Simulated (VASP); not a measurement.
# Mn2As (P4/nmm) in VASP: single point with PBEsol

Aim: the single point of Mn2As with PBEsol.

Everything below comes from runs of VASP 6.6.1. Logs are shortened: lines on timing, memory, paths and dates and some standing lists are left out, and cuts for length are marked.

### 1 The cell of the first run

It takes space group P4/nmm (No. 129, tetragonal). Conventional cell: a = 3.769 Å, b = 3.769 Å, c = 6.278 Å, α = 90.00°, β = 90.00°, γ = 90.00°. Mn (site symmetry -4m2) has 4 As at 2.51 Å and 8 Mn at 2.67 to 2.80 Å within 3.3 Å. Mn (site symmetry 4mm) has 5 As at 2.54 to 2.70 Å and 8 Mn at 2.80 to 3.41 Å within 3.5 Å. As (site symmetry 4mm) has 9 Mn at 2.51 to 2.70 Å within 3.3 Å.

### 2 Single point, PBEsol, collinear spin, antiferromagnetic start

Input file INCAR:

```
SYSTEM = Mn2As
ALGO = Normal ; EDIFF = 1E-6
ENCUT = 520 ; GGA = PS
ISIF = 2 ; ISMEAR = -1
ISPIN = 2 ; KPAR = 4
LASPH = .True. ; LCHARG = .False.
LMAXMIX = 4 ; LORBIT = 11
LREAL = .False. ; LWAVE = .False.
MAGMOM = 3.5 -3.5 3.5 -3.5 0 0 ; NBANDS = 44
NELM = 150 ; PREC = Accurate
SIGMA = 0.1
```

Input file KPOINTS:

```
k-points
0
Gamma
  10 10 6
  0 0 0
```

Input file POSCAR:

```
Mn2As
1.0
    3.7690000000      0.0000000000      0.0000000000
    0.0000000000      3.7690000000      0.0000000000
    0.0000000000      0.0000000000      6.2780000000
Mn As
4 2
Direct
    0.0000000000      0.0000000000      0.0000000000
    0.5000000000      0.5000000000      0.0000000000
    0.5000000000      0.0000000000      0.6700000000
    0.0000000000      0.5000000000      0.3300000000
    0.5000000000      0.0000000000      0.2650000000
    0.0000000000      0.5000000000      0.7350000000
```

Potentials or basis: VASP PAW PBE potentials, release 64 (Mn_pv, As).

On the command line:

```
cat potpaw_PBE.64/Mn_pv/POTCAR potpaw_PBE.64/As/POTCAR > POTCAR
mpirun -np 4 vasp_std > vasp.out
```

OUTCAR:

```text
SYSTEM = Mn2As
   EDIFF = 1E-6
   ENCUT = 520
   GGA = PS
   ISIF = 2
   ISMEAR = -1
   ISPIN = 2
   LASPH = .True.
   LORBIT = 11
   LREAL = .False.
   NELM = 150
   PREC = Accurate

 ion  position               nearest neighbor table
   1  0.000  0.000  0.000-   5 2.51   6 2.51   6 2.51   5 2.51   2 2.67   2 2.67   2 2.67   2 2.67
                             3 2.80   3 2.80   4 2.80   4 2.80
   2  0.500  0.500  0.000-   5 2.51   6 2.51   5 2.51   6 2.51   1 2.67   1 2.67   1 2.67   1 2.67
                             3 2.80   4 2.80   3 2.80   4 2.80
   3  0.500  0.000  0.670-   5 2.54   6 2.70   6 2.70   6 2.70   6 2.70   1 2.80   1 2.80   2 2.80
                             2 2.80
   4  0.000  0.500  0.330-   6 2.54   5 2.70   5 2.70   5 2.70   5 2.70   1 2.80   2 2.80   2 2.80
                             1 2.80
   5  0.500  0.000  0.265-   1 2.51   2 2.51   2 2.51   1 2.51   3 2.54   4 2.70   4 2.70   4 2.70
                             4 2.70
   6  0.000  0.500  0.735-   1 2.51   2 2.51   1 2.51   2 2.51   4 2.54   3 2.70   3 2.70   3 2.70
                             3 2.70

  LATTYP: Found a simple tetragonal cell.
 ALAT       =     3.7690000000
 C/A-ratio  =     1.6656938180

  Lattice vectors:

 A1 = (   3.7690000000,   0.0000000000,   0.0000000000)
 A2 = (   0.0000000000,   3.7690000000,   0.0000000000)
 A3 = (   0.0000000000,   0.0000000000,   6.2780000000)

Analysis of symmetry for initial positions (statically):
=====================================================================
 Subroutine PRICEL returns:
 Original cell was already a primitive cell.

 Routine SETGRP: Setting up the symmetry group for a
 simple tetragonal supercell.

 Subroutine GETGRP returns: Found 16 space group operations
 (whereof  8 operations were pure point group operations)
 out of a pool of 16 trial point group operations.

The static configuration has the point symmetry D_2d.
 The point group associated with its full space group is D_4h.

Analysis of symmetry for dynamics (positions and initial velocities):
=====================================================================
 Subroutine PRICEL returns:
 Original cell was already a primitive cell.

 Routine SETGRP: Setting up the symmetry group for a
 simple tetragonal supercell.

 Subroutine GETGRP returns: Found 16 space group operations
 (whereof  8 operations were pure point group operations)
 out of a pool of 16 trial point group operations.

The dynamic configuration has the point symmetry D_2d.
 The point group associated with its full space group is D_4h.

Analysis of structural, dynamic, and magnetic symmetry:
=====================================================================
 Subroutine PRICEL returns:
 Original cell was already a primitive cell.
[... 160 lines left out ...]
  ext. energy  EPLUGINS =         0.00000000
  ---------------------------------------------------
  free energy    TOTEN  =       -49.48932391 eV

  energy without entropy =      -49.29140396  energy(sigma->0) =      -49.39036394

 E-fermi :   7.9671     XC(G=0): -12.0379

 val. band max:        7.9668966737   @ k =  -0.1000   0.3000   0.3333
 cond. band min:       7.9699117043   @ k =  -0.2000   0.3000   0.3333
 fundamental gap:      0.0030150306
 Fermi energy:         7.9670517065

 spin component 1

 k-point     1 :       0.0000    0.0000    0.0000
  band No.  band energies     occupation
      1     -41.7553      1.00000
      2     -41.7505      1.00000
      3     -41.6668      1.00000
      4     -41.0762      1.00000
      5     -40.9725      1.00000
      6     -40.8792      1.00000
[... 1093 lines left out ...]
     42      12.9392      0.00000
     43      13.6148      0.00000

 [... further k-points ...]

 spin component 2

 k-point     1 :       0.0000    0.0000    0.0000
  band No.  band energies     occupation
      1     -41.7553      1.00000
      2     -41.7505      1.00000
      3     -41.6668      1.00000
      4     -41.0762      1.00000
      5     -40.9725      1.00000
      6     -40.8792      1.00000
[... 1093 lines left out ...]
     42      12.9392      0.00000
     43      13.6148      0.00000

 [... further k-points ...]

 [bands above 43 left out]

------------------------ aborting loop because EDIFF is reached ----------------------------------------

  FORCE on cell =-STRESS in cart. coord.  units (eV):
  Direction    XX          YY          ZZ          XY          YZ          ZX
  --------------------------------------------------------------------------------------
  -------------------------------------------------------------------------------------
  Total       -6.9908090     -3.9548388     -7.8151940      0.0000000      0.0000000      0.0000000
  in kB     -125.5927095    -71.0502788   -140.4031201      0.0000000      0.0000000      0.0000000
  external PRESSURE =    -112.3487028 kB  Pullay stress =       0.0000000 kB

 VOLUME and BASIS-vectors are now :
 -----------------------------------------------------------------------------
  energy-cutoff  :      520.00
  volume of cell :       89.18
      direct lattice vectors                 reciprocal lattice vectors
     3.769000000  0.000000000  0.000000000     0.265322367  0.000000000  0.000000000
     0.000000000  3.769000000  0.000000000     0.000000000  0.265322367  0.000000000
     0.000000000  0.000000000  6.278000000     0.000000000  0.000000000  0.159286397

 POSITION                                       TOTAL-FORCE (eV/Angst)
 -----------------------------------------------------------------------------------
      0.00000      0.00000      0.00000         0.000000      0.000000      0.150628
      1.88450      1.88450      0.00000         0.000000      0.000000     -0.150628
      1.88450      0.00000      4.20626         0.000000      0.000000     -0.022607
      0.00000      1.88450      2.07174         0.000000      0.000000      0.022607
      1.88450      0.00000      1.66367         0.000000      0.000000     -0.230194
      0.00000      1.88450      4.61433         0.000000      0.000000      0.230194
 -----------------------------------------------------------------------------------
    total drift:                                0.000000      0.000000      0.000000

  FREE ENERGIE OF THE ION-ELECTRON SYSTEM (eV)
  ---------------------------------------------------
  free  energy   TOTEN  =       -49.4893239133 eV

  energy  without entropy=      -49.2914039619  energy(sigma->0) =      -49.39036394

 total charge

# of ion       s       p       d       tot
------------------------------------------
    1        0.299   6.302   5.156  11.757
    2        0.299   6.302   5.156  11.757
    3        0.260   6.205   5.051  11.516
    4        0.260   6.205   5.051  11.516
    5        1.190   1.554   0.083   2.827
    6        1.190   1.554   0.083   2.827
--------------------------------------------------
tot          3.499  28.120  20.580  52.199

 magnetization (x)

# of ion       s       p       d       tot
------------------------------------------
    1        0.024   0.030   2.157   2.212
    2       -0.024  -0.030  -2.157  -2.212
    3        0.031   0.033   3.323   3.387
    4       -0.031  -0.033  -3.323  -3.387
    5       -0.010   0.008  -0.004  -0.006
    6        0.010  -0.008   0.004   0.006
--------------------------------------------------
tot          0.000   0.000  -0.000  -0.000
```

OSZICAR:

```text
N       E                     dE             d eps       ncg     rms          rms(c)
DAV:   1     0.742428789307E+03    0.74243E+03   -0.33757E+04 26184   0.168E+03
DAV:   2     0.827707726185E+00   -0.74160E+03   -0.70760E+03 25360   0.499E+02
DAV:   3    -0.525247120716E+02   -0.53352E+02   -0.50660E+02 27164   0.147E+02
DAV:   4    -0.542105447466E+02   -0.16858E+01   -0.16664E+01 28776   0.245E+01
DAV:   5    -0.542373782408E+02   -0.26833E-01   -0.26819E-01 27752   0.357E+00    0.246E+01
DAV:   6    -0.556414065677E+02   -0.14040E+01   -0.58460E+01 26596   0.606E+01    0.396E+01
DAV:   7    -0.574911729209E+02   -0.18498E+01   -0.52102E+01 29288   0.691E+01    0.425E+01
DAV:   8    -0.489158793230E+02    0.85753E+01   -0.27344E+01 30536   0.394E+01    0.802E+00
DAV:   9    -0.492908630012E+02   -0.37498E+00   -0.18912E+00 27188   0.764E+00    0.493E+00
DAV:  10    -0.494195130234E+02   -0.12865E+00   -0.38172E-01 29372   0.458E+00    0.301E+00
DAV:  11    -0.494776186863E+02   -0.58106E-01   -0.20562E-01 33128   0.334E+00    0.152E+00
DAV:  12    -0.494875529540E+02   -0.99343E-02   -0.46354E-02 27640   0.168E+00    0.788E-01
DAV:  13    -0.494877234984E+02   -0.17054E-03   -0.49263E-03 29820   0.519E-01    0.488E-01
DAV:  14    -0.494889536739E+02   -0.12302E-02   -0.45510E-03 32312   0.420E-01    0.215E-01
DAV:  15    -0.494892929978E+02   -0.33932E-03   -0.19547E-03 30760   0.262E-01    0.928E-02
DAV:  16    -0.494893211066E+02   -0.28109E-04   -0.33212E-04 30460   0.985E-02    0.365E-02
DAV:  17    -0.494893230652E+02   -0.19586E-05   -0.36129E-05 26700   0.451E-02    0.139E-02
DAV:  18    -0.494893239133E+02   -0.84812E-06   -0.47373E-06 22420   0.188E-02
   1 F= -.49489324E+02 E0= -.49390364E+02  d E =-.197920E+00  mag=    -0.0000
```

Run time: 9.3 min. Hardware: 4 MPI ranks of AMD EPYC 7R43 (Zen 3), shared host; peak memory 0.75 GiB.

What came out:

```
Free energy                                           : -49.4893 eV
Pressure                                              : -11.2 GPa
Largest force                                         : 0.230 eV/Å
Band gap on the k mesh                                : zero (filled and empty bands overlap)
Net moment                                            : 0.00 μB per cell
Site moments                                          : Mn +2.21, -2.21, +3.39, -3.39; As -0.01, +0.01 μB
Valence electrons inside the program's atomic spheres : Mn 11.76, 11.52 (each value once); As 2.83
```

Forces in eV/Å, atoms in the order of the input:
```
Mn   0.000  0.000  0.151
Mn   0.000  0.000 -0.151
Mn   0.000  0.000 -0.023
Mn   0.000  0.000  0.023
As   0.000  0.000 -0.230
As   0.000  0.000  0.230
```

Caveat: the cell stands under tension; the PAW data sets were made with another functional, which shifts forces and pressure a little.
